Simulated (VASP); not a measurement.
# Hf8ClO16 (a cell with a defect) in VASP: single point with PBE

Aim: the single point of Hf8ClO16 (a cell with a defect) with PBE.

Program: VASP 6.6.1. These are calculated values, not measurements. Logs are shortened: lines on timing, memory, paths and dates and some standing lists are left out, and cuts for length are marked.

### 1 The cell of the first run

The cell holds a defect, 25 atoms: a = 7.192 Å, b = 7.352 Å, c = 7.330 Å, α = 58.66°, β = 60.82°, γ = 60.52°.

### 2 Single point, PBE

File INCAR:

```
SYSTEM = Hf8ClO16
PREC = Accurate
ENCUT = 520
EDIFF = 1E-6
ISMEAR = -1
SIGMA = 0.01
LREAL = .False.
LASPH = .True.
NELM = 120
ALGO = Normal
ISIF = 2
LWAVE = .False.
LCHARG = .False.
GGA = PE
NBANDS = 110
NELECT = 184.0
GGA_COMPAT = .False.
```

File KPOINTS:

```
Automatic mesh
0
Gamma
  1 1 1
  0.25 0.25 0.25
```

File POSCAR:

```
Hf8ClO16
1.0
    0.0000000000      5.0697034800      5.1017273300
    5.2943205200      0.0000000000      5.1017273300
    5.2943205200      5.0697034800      0.0000000000
Hf O Cl
8 16 1
Direct
    0.1750836058      0.0221829149      0.0378444292
    0.6967200141      0.5108476589      0.5234671279
    0.3030314988      0.5003330746      1.0053430494
    0.7198986016      0.9864413176      0.5159578987
    0.2237185172     -0.0372681371      0.5581366772
    0.7095907073      0.5151836869      0.0469951591
    0.2348277087      0.4478242197      0.5354575783
    0.7247620907      1.0163017541      0.9859121202
    0.0184501951      0.3633479439     -0.1518159832
    0.5454522747      0.8080001059      0.5760549343
    0.3322279544      0.5810715418      0.6656495389
    0.8282497164      1.0703188219      0.1702745602
    0.3225275075      0.2589304592      0.3298368789
    0.7735702303      0.8025573202      0.8155659059
    0.3661305811      0.6704110954      0.1159051059
    0.8816751204      0.1637302208      0.6492702358
    0.1065780604      0.9084095438      0.3938119545
    0.6339697851      0.4024538922      0.8833298026
    0.4019835154      0.1580154448     -0.0074000831
    0.9544517838      0.6107498594      0.4453580923
    0.3602055080      0.0992812204      0.7036176566
    0.6391821063      0.7387807963      0.2228700861
    0.0937161439      0.8342942521      0.9112526911
    0.5992207346      0.3430491455      0.4047080001
    0.9922514203      0.3649698799      0.2143824635
```

Potentials or basis: VASP PAW PBE potentials, release 64 (Hf_pv, O, Cl).

Command:

```bash
> cat potpaw_PBE.64/Hf_pv/POTCAR potpaw_PBE.64/O/POTCAR potpaw_PBE.64/Cl/POTCAR > POTCAR
> mpirun -np 1 vasp_std > vasp.out
```

OUTCAR:

```text
SYSTEM = Hf8ClO16
   PREC = Accurate
   ENCUT = 520
   EDIFF = 1E-6
   ISMEAR = -1
   LREAL = .False.
   LASPH = .True.
   NELM = 120
   ISIF = 2
   GGA = PE
   NELECT = 184.0

 ion  position               nearest neighbor table
   1  0.175  0.022  0.038-  21 2.05  12 2.10  19 2.12   9 2.15  17 2.15  15 2.15  23 2.40  25 2.87
                             7 3.37   4 3.43   8 3.46   6 3.53   3 3.59   5 3.60   8 3.76   5 3.78
   2  0.697  0.511  0.523-  20 2.04  22 2.05  10 2.06  16 2.13  11 2.19  18 2.19  24 2.31  25 2.53
                             3 3.27   5 3.40   6 3.43   8 3.45   7 3.53   4 3.55   7 3.70   8 3.76
   3  0.303  0.500  0.005-  18 1.97  23 2.09  15 2.10  13 2.13  11 2.16  19 2.29  25 2.37   6 3.14
                             2 3.27   5 3.31   8 3.37   7 3.50   1 3.59
   4  0.720  0.986  0.516-  10 1.99  14 2.01  12 2.08  24 2.13  21 2.21  17 2.32  20 2.61  16 2.82
                             1 3.43   7 3.47   5 3.51   2 3.55   8 3.58   6 3.61   6 3.62   5 3.70
   5  0.224  0.963  0.558-  17 2.04  10 2.05  23 2.11  16 2.13  13 2.15  11 2.29  21 2.49  25 3.06
                             3 3.31   2 3.40   8 3.43   4 3.51   7 3.52   1 3.60   4 3.70   1 3.78
   6  0.710  0.515  0.047-  14 2.01  15 2.07   9 2.10  18 2.13  24 2.15  22 2.32  25 2.38  12 2.68
                             3 3.14   2 3.43   8 3.52   1 3.53   7 3.55   4 3.61   4 3.62   1 3.82
   7  0.235  0.448  0.535-  20 2.01   9 2.01  21 2.10  11 2.16  24 2.17  13 2.23  15 2.55  17 2.76
                             1 3.37   4 3.47   3 3.50   5 3.52   2 3.53   6 3.55   2 3.70   5 3.84
   8  0.725  0.016  0.986-  19 2.01  22 2.02  16 2.06  12 2.09  23 2.23  14 2.29  18 2.34   3 3.37
                             5 3.43   2 3.45   1 3.46   6 3.52   4 3.58   2 3.76   4 3.76   1 3.76
   9  0.018  0.363  0.848-   7 2.01   6 2.10   1 2.15
  10  0.545  0.808  0.576-   4 1.99   5 2.05   2 2.06
  11  0.332  0.581  0.666-   7 2.16   3 2.16   2 2.19   5 2.29
  12  0.828  0.070  0.170-   4 2.08   8 2.09   1 2.10   6 2.68
  13  0.323  0.259  0.330-   3 2.13   5 2.15   7 2.23
  14  0.774  0.803  0.816-   6 2.01   4 2.01   8 2.29
  15  0.366  0.670  0.116-   6 2.07   3 2.10   1 2.15   7 2.55
  16  0.882  0.164  0.649-   8 2.06   5 2.13   2 2.13   4 2.82
  17  0.107  0.908  0.394-   5 2.04   1 2.15   4 2.32   7 2.76
  18  0.634  0.402  0.883-   3 1.97   6 2.13   2 2.19   8 2.34
  19  0.402  0.158  0.993-   8 2.01   1 2.12   3 2.29
  20  0.954  0.611  0.445-   7 2.01   2 2.04   4 2.61
  21  0.360  0.099  0.704-   1 2.05   7 2.10   4 2.21   5 2.49
  22  0.639  0.739  0.223-   8 2.02   2 2.05   6 2.32
  23  0.094  0.834  0.911-   3 2.09   5 2.11   8 2.23   1 2.40
  24  0.599  0.343  0.405-   4 2.13   6 2.15   7 2.17   2 2.31
  25  0.992  0.365  0.214-   3 2.37   6 2.38   2 2.53   1 2.87   5 3.06

  LATTYP: Found a face centered orthorhombic cell.
 ALAT       =    10.1394069600
 B/A-ratio  =     1.0063167107
 C/A-ratio  =     1.0443057549

  Lattice vectors:

 A1 = (  -5.2943205200,   0.0000000000,  -5.1017273300)
 A2 = (  -5.2943205200,   5.0697034800,   0.0000000000)
 A3 = (   0.0000000000,   5.0697034800,  -5.1017273300)

Analysis of symmetry for initial positions (statically):
=====================================================================
 Subroutine PRICEL returns:
 Original cell was already a primitive cell.

 Routine SETGRP: Setting up the symmetry group for a
 face centered orthorhombic supercell.

 Subroutine GETGRP returns: Found  1 space group operations
 (whereof  1 operations were pure point group operations)
 out of a pool of  8 trial point group operations.

The static configuration has the point symmetry C_1 .

Analysis of symmetry for dynamics (positions and initial velocities):
=====================================================================
 Subroutine PRICEL returns:
 Original cell was already a primitive cell.

 Routine SETGRP: Setting up the symmetry group for a
 face centered orthorhombic supercell.

 Subroutine GETGRP returns: Found  1 space group operations
 (whereof  1 operations were pure point group operations)
 out of a pool of  8 trial point group operations.

The dynamic configuration has the point symmetry C_1 .

 Subroutine INISYM returns: Found  1 space group operations
 (whereof  1 operations are pure point group operations),
 and found     1 'primitive' translations

----------------------------------------------------------------------------------------

                                     Primitive cell

  volume of cell :     273.8672

  direct lattice vectors                    reciprocal lattice vectors
     0.000000000  5.069703480  5.101727330    -0.094440825  0.098625097  0.098006022
     5.294320520  0.000000000  5.101727330     0.094440825 -0.098625097  0.098006022
     5.294320520  5.069703480  0.000000000     0.094440825  0.098625097 -0.098006022
[... 68 lines left out ...]

  Cartesian coordinates                     Fractional coordinates (reciprocal lattice)
    -0.094440825  0.098625097  0.098006022     1.000000000 -0.000000000  0.000000000
     0.094440825 -0.098625097  0.098006022    -0.000000000  1.000000000  0.000000000
     0.094440825  0.098625097 -0.098006022     0.000000000  0.000000000  1.000000000

  Length of vectors
     0.168080813  0.168080813  0.168080813

  Shift w.r.t. Gamma in fractional coordinates (k-lattice)
     0.250000000  0.250000000  0.250000000

 Subroutine IBZKPT returns following result:
 ===========================================

 Found      4 irreducible k-points:

 Following reciprocal coordinates:
            Coordinates               Weight
  0.250000  0.250000  0.250000      2.000000
  0.000000 -0.250000 -0.000000      2.000000
  0.000000 -0.000000 -0.250000      2.000000
 -0.250000  0.000000  0.000000      2.000000
   k-points           NKPTS =      4   k-points in BZ     NKDIM =      4   number of bands    NBANDS=    110
   number of dos      NEDOS =    301   number of ions     NIONS =     25
   total plane-waves  NPLWV = 169344
   dimension x,y,z NGX =    54 NGY =   56 NGZ =   56
   dimension x,y,z NGXF=   108 NGYF=  112 NGZF=  112
   ions per type =               8  16   1
   NGX,Y,Z   is equivalent  to a cutoff of  12.48, 12.66, 12.70 a.u.
   NGXF,Y,Z  is equivalent  to a cutoff of  24.96, 25.32, 25.40 a.u.
 SYSTEM =  Hf8ClO16
   PREC   = accura    normal or accurate (medium, high low for compatibility)
   ISTART =      0    job   : 0-new  1-cont  2-samecut
   ICHARG =      2    charge: 1-file 2-atom 10-const
   ISPIN  =      1    spin polarized calculation?
   LNONCOLLINEAR =      F non collinear calculations
   LSORBIT =      F    spin-orbit coupling
   LASPH  =      T    aspherical Exc in radial PAW
   ENCUT  =  520.0 eV  38.22 Ry    6.18 a.u.  13.37 13.67 13.63*2*pi/ulx,y,z
   NELM   =    120;   NELMIN=  2; NELMDL= -5     # of ELM steps
   EDIFF  = 0.1E-05   stopping-criterion for ELM
   LREAL  =      F    real-space projection
   EDIFFG = 0.1E-04   stopping-criterion for IOM
   NSW    =      0    number of steps for IOM
   IBRION =     -1    ionic relax: 0-MD 1-quasi-New 2-CG
   NFREE  =      0    steps in history (QN), initial steepest desc. (CG)
   ISIF   =      2    stress and relaxation
   ISYM   =      2    0-nonsym 1-usesym 2-fastsym
   POTIM  = 0.5000    time-step for ionic-motion
   TEBEG  =    0.0;   TEEND  =   0.0 temperature during run
   PSTRESS=    0.0 pullay stress
   NELECT =     184.0000    total number of electrons
   NUPDOWN=      -1.0000    fix difference up-down
   EMIN   =  10.00;   EMAX   =-10.00  energy-range for DOS
   EFERMI =   0.00;   METHOD = LEGACY
   ISMEAR =    -1;   SIGMA  =   0.01  broadening in eV -4-tet -1-fermi 0-gaus
   EFERMI_NEDOS =   21; number of points for ismear=-14 and -15
   IALGO  =     38    algorithm
   IMIX   =      4    mixing-type and parameters
     AMIX     =   0.40;   BMIX     =  1.00
     AMIX_MAG =   1.60;   BMIX_MAG =  1.00
  volume/ion in A,a.u.               =      10.95        73.93
  Fermi-wavevector in a.u.,A,eV,Ry     =   1.433840  2.709565 27.972188  2.055898
  Thomas-Fermi vector in A             =   2.553314
   LORBIT       =      0    0 simple, 1 ext, 2 COOP (PROOUT), +10 PAW based schemes
   GGA     = PE    functional components
   LHFCALC =     F    Hartree Fock is set to
   AEXX    =    0.0000 exact exchange contribution
   IVDW    =     0    specifies the selected vdW correction
   LEPSILON=     F    determine dielectric tensor
   LRPA    =     F    only Hartree local field effects (RPA)
 non-spin polarized calculation
  energy-cutoff  :      520.00
  volume of cell :      273.87
 maximum number of plane-waves:      7389
 NGX is ok and might be reduce to    54
   NGX = 27   NGY = 27   NGZ = 27

 number of electron     184.0000001 magnetization

 Free energy of the ion-electron system (eV)
  ---------------------------------------------------
  ext. energy  EPLUGINS =         0.00000000
  ---------------------------------------------------
  free energy    TOTEN  =      -234.98796576 eV

  energy without entropy =     -234.98796576  energy(sigma->0) =     -234.98796576

 E-fermi :   4.5394     XC(G=0): -11.9007

 val. band max:        4.2401437518   @ k =  -0.2500   0.0000   0.0000
 cond. band min:       8.2242912712   @ k =   0.0000  -0.2500  -0.0000
 fundamental gap:      3.9841475193
 Fermi energy:         4.5393765925

 k-point     1 :       0.2500    0.2500    0.2500
  band No.  band energies     occupation
      1     -25.8793      2.00000
      2     -25.7532      2.00000
      3     -25.7197      2.00000
      4     -25.7087      2.00000
      5     -25.6736      2.00000
      6     -25.6395      2.00000
[... 417 lines left out ...]
    103       9.6987      0.00000
    104       9.8358      0.00000
 [bands above 104 left out]

------------------------ aborting loop because EDIFF is reached ----------------------------------------

  FORCE on cell =-STRESS in cart. coord.  units (eV):
  Direction    XX          YY          ZZ          XY          YZ          ZX
  --------------------------------------------------------------------------------------
  -------------------------------------------------------------------------------------
  Total       25.5831367     37.1796378     24.2831681      1.1418750      3.9532428     -8.3525024
  in kB      149.6664117    217.5082376    142.0613380      6.6801946     23.1272527    -48.8637914
  external PRESSURE =     169.7453291 kB  Pullay stress =       0.0000000 kB

 VOLUME and BASIS-vectors are now :
 -----------------------------------------------------------------------------
  energy-cutoff  :      520.00
  volume of cell :      273.87
      direct lattice vectors                 reciprocal lattice vectors
     0.000000000  5.069703480  5.101727330    -0.094440825  0.098625097  0.098006022
     5.294320520  0.000000000  5.101727330     0.094440825 -0.098625097  0.098006022
     5.294320520  5.069703480  0.000000000     0.094440825  0.098625097 -0.098006022

 POSITION                                       TOTAL-FORCE (eV/Angst)
 -----------------------------------------------------------------------------------
      0.31780      1.07948      1.00640         0.094777      0.029392      0.012494
      5.47599      6.18599      6.16068        -0.197468     -0.030447      0.111133
      2.67721      1.56337      4.09855         0.227244     -0.028093     -0.061822
      7.95418      6.26543      8.70528        -0.022126     -0.169441     -0.087617
      8.05197      3.96377      6.05295        -0.001185     -0.065636     -0.114005
      2.97636      3.83567      6.24846         0.027117     -0.255318      0.188890
[... 17 lines left out ...]
      3.95887      5.08962      4.80720         0.241259      0.281799     -0.036654
      3.06728      6.11728      6.92417        -0.268609     -0.154238      0.224095
 -----------------------------------------------------------------------------------
    total drift:                                0.000577     -0.000159      0.000114

  FREE ENERGIE OF THE ION-ELECTRON SYSTEM (eV)
  ---------------------------------------------------
  free  energy   TOTEN  =      -234.9879657563 eV

  energy  without entropy=     -234.9879657563  energy(sigma->0) =     -234.98796576
```

It took 7.2 min on 1 thread of Intel Xeon 8481C, shared host; peak memory 0.46 GiB.

Results:

| Property | Result |
| --- | --- |
| Free energy | -234.9880 eV |
| Largest force | 0.382 eV/Å |

Forces on the atoms (eV/Å):
```
Hf   0.095  0.029  0.012
Hf  -0.197 -0.030  0.111
Hf   0.227 -0.028 -0.062
Hf  -0.022 -0.169 -0.088
Hf  -0.001 -0.066 -0.114
Hf   0.027 -0.255  0.189
Hf   0.027 -0.099  0.075
Hf  -0.061  0.003  0.105
O   -0.231  0.148 -0.011
O    0.002 -0.100 -0.016
O    0.070  0.075 -0.017
O    0.001  0.174 -0.171
O    0.094  0.131 -0.087
O    0.213  0.108  0.039
O   -0.153  0.052 -0.046
O    0.063 -0.022 -0.045
O   -0.097 -0.148  0.044
O    0.115  0.098 -0.148
O   -0.001  0.110  0.000
O   -0.076 -0.098 -0.204
O   -0.086  0.075  0.087
O   -0.009 -0.061  0.034
O    0.028 -0.055  0.124
O    0.241  0.282 -0.037
Cl  -0.269 -0.154  0.224
```

Caveat: the cell carries a net charge on a neutralising background, which shifts energy and pressure; the cell is charged against a uniform background, so pressure and absolute levels hang on convention; spin-orbit coupling is left out, which moves the levels of the heavy elements.
